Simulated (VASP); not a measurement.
Here is a VASP 6.6.1 calculation.

Contents of POSCAR:

```
LuZnCuAs2
1.0
    4.0800539766      0.0000000000      0.0000000000
   -2.0400269883      3.5334303925      0.0000000000
    0.0000000000      0.0000000000      6.6869503750
As Cu Lu Zn
2 1 1 1
Direct
    0.6666666667      0.3333333333      0.2466531606
    0.0000000000      0.0000000000      0.7528123940
    0.6666666667      0.3333333333      0.6367286807
    0.3333333333      0.6666666667      0.9825952078
    0.0000000000      0.0000000000      0.3812105570
```

Contents of INCAR.step1:

```
PREC     = Accurate       # precision mode
ENCUT    = 520            # plane-wave cutoff, eV
ISMEAR   = 0              # smearing method
SIGMA    = 0.05           # smearing width, eV
LREAL    = F              # projectors in reciprocal space
LASPH    = T              # aspherical terms in the spheres
NELM     = 60             # most SCF steps
NBANDS   = 37             # bands
GGA      = PE             # functional
ALGO     = Normal         # electronic algorithm
EDIFF    = 1E-4           # SCF threshold, eV
LWAVE    = T              # write WAVECAR
LCHARG   = F              # write CHGCAR
```

INCAR.step2

```
PREC     = Accurate       # precision mode
ENCUT    = 520            # plane-wave cutoff, eV
EDIFF    = 1E-7           # SCF threshold, eV
ISMEAR   = 0              # smearing method
SIGMA    = 0.05           # smearing width, eV
LREAL    = F              # projectors in reciprocal space
LASPH    = T              # aspherical terms in the spheres
NELM     = 60             # most SCF steps
ALGO     = Normal         # electronic algorithm
ISIF     = 2              # what is computed and relaxed
LWAVE    = F              # write WAVECAR
LCHARG   = F              # write CHGCAR
METAGGA  = R2SCAN         # meta-GGA
LMIXTAU  = T            
NBANDS   = 37             # bands
ISTART   = 1
```

KPOINTS

```
Automatic mesh
0
Gamma
  8 8 4
```

Potentials or basis: VASP PAW PBE potentials, release 64 (As, Cu, Lu, Zn).

Command:

```bash
$ cat potpaw_PBE.64/As/POTCAR potpaw_PBE.64/Cu/POTCAR potpaw_PBE.64/Lu/POTCAR potpaw_PBE.64/Zn/POTCAR > POTCAR
$ cp INCAR.step1 INCAR
$ mpirun -np 1 vasp_std > vasp.out
$ cp INCAR.step2 INCAR
$ mpirun -np 1 vasp_std > vasp.out
```

Question: Predict the largest force.

Answer: 0.036 eV/Å.

Question: What does it give for the band gap on the k mesh?

Answer: 0.29 eV (least direct gap 0.86 eV).

Question: Estimate the pressure.

Answer: -1.6 GPa.

Forces in eV/Å, atoms in the order of the input:
```
As   0.000  0.000  0.008
As   0.000  0.000 -0.004
Cu   0.000  0.000  0.036
Lu   0.000  0.000 -0.014
Zn   0.000  0.000 -0.026
```

Caveat: the PAW data sets were made with another functional, which shifts forces and pressure a little; spin-orbit coupling is left out, which moves the levels of the heavy elements. A k mesh can miss the band edges.

Run time: the r2SCAN single point behind this (5 atoms in its input) took 12 min of wall time on one MPI rank of Intel Xeon Platinum 8259CL (Skylake/Cascade Lake). The host was shared with other jobs.
